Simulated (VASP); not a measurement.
Wanted: the native input for a VASP 6.6.1 run.

```
Task                      : relaxation of the atoms
Functional                : revPBE
Dispersion                : D3
Potentials or basis       : VASP PAW PBE potentials, release 64 (Os, Ru_pv)
Cutoff                    : 520 eV
k mesh                    : 8 × 8 × 1
Occupations               : fermi-dirac, width 0.05 eV
Spin                      : no spin polarisation
Dipole correction         : yes
Atoms held fixed (from 0) : [0, 4, 1]
Further INCAR settings    : ALGO = Normal; EDIFF = 1e-07; IBRION = 2; EDIFFG = -0.01; NSW = 60
```

The structure of Os4Ru3 lies in POSCAR:

```
Os4Ru3
1.0
    2.7270104592      0.0000000000      0.0000000000
   -1.3635052296      2.3616603341      0.0000000000
    0.0000000000      0.0000000000     27.9009601800
Os Ru
4 3
Selective dynamics
Direct
    0.6666666700      0.3333333400      0.2688079533  F F F
    0.6666666700      0.3333333400      0.4229359844  F F F
    0.6666666700      0.3333333400      0.5770640156  T T T
    0.6666666700      0.3333333400      0.7311920467  T T T
    0.3333333300      0.6666666600      0.3458719688  F F F
    0.3333333300      0.6666666600      0.5000000000  T T T
    0.3333333300      0.6666666600      0.6541280312  T T T
```

The input as run:

INCAR

```
  PREC = Accurate
  ENCUT = 520
  EDIFF = 1E-7
  ISMEAR = -1
  SIGMA = 0.05
  LREAL = False
  LASPH = True
  NELM = 100
  ALGO = Normal
  ISIF = 2
  LWAVE = False
  LCHARG = False
  LDIPOL = True
  IDIPOL = 3
  DIPOL = 0.5 0.5 0.500
  GGA = RE
  IVDW = 11
  IBRION = 2
  NSW = 60
  EDIFFG = -0.01
```

KPOINTS

```
regular mesh
0
Gamma
  8 8 1
```

Potentials or basis: VASP PAW PBE potentials, release 64 (Os, Ru_pv).

Command:

```console
$ cat potpaw_PBE.64/Os/POTCAR potpaw_PBE.64/Ru_pv/POTCAR > POTCAR
$ mpirun -np 1 vasp_std > vasp.out
```

Results of the run:

The energy gained by relaxing is 5.2 meV/atom, the ionic steps are 14 and the band gap on the k mesh is none (metal or under the smearing width). The dispersion energy per atom is -0.876 eV.

Run time: 21 min on 1 thread of Intel(R) Xeon(R) Platinum 8488C (Sapphire Rapids) (shared host), peak memory 0.34 GiB.
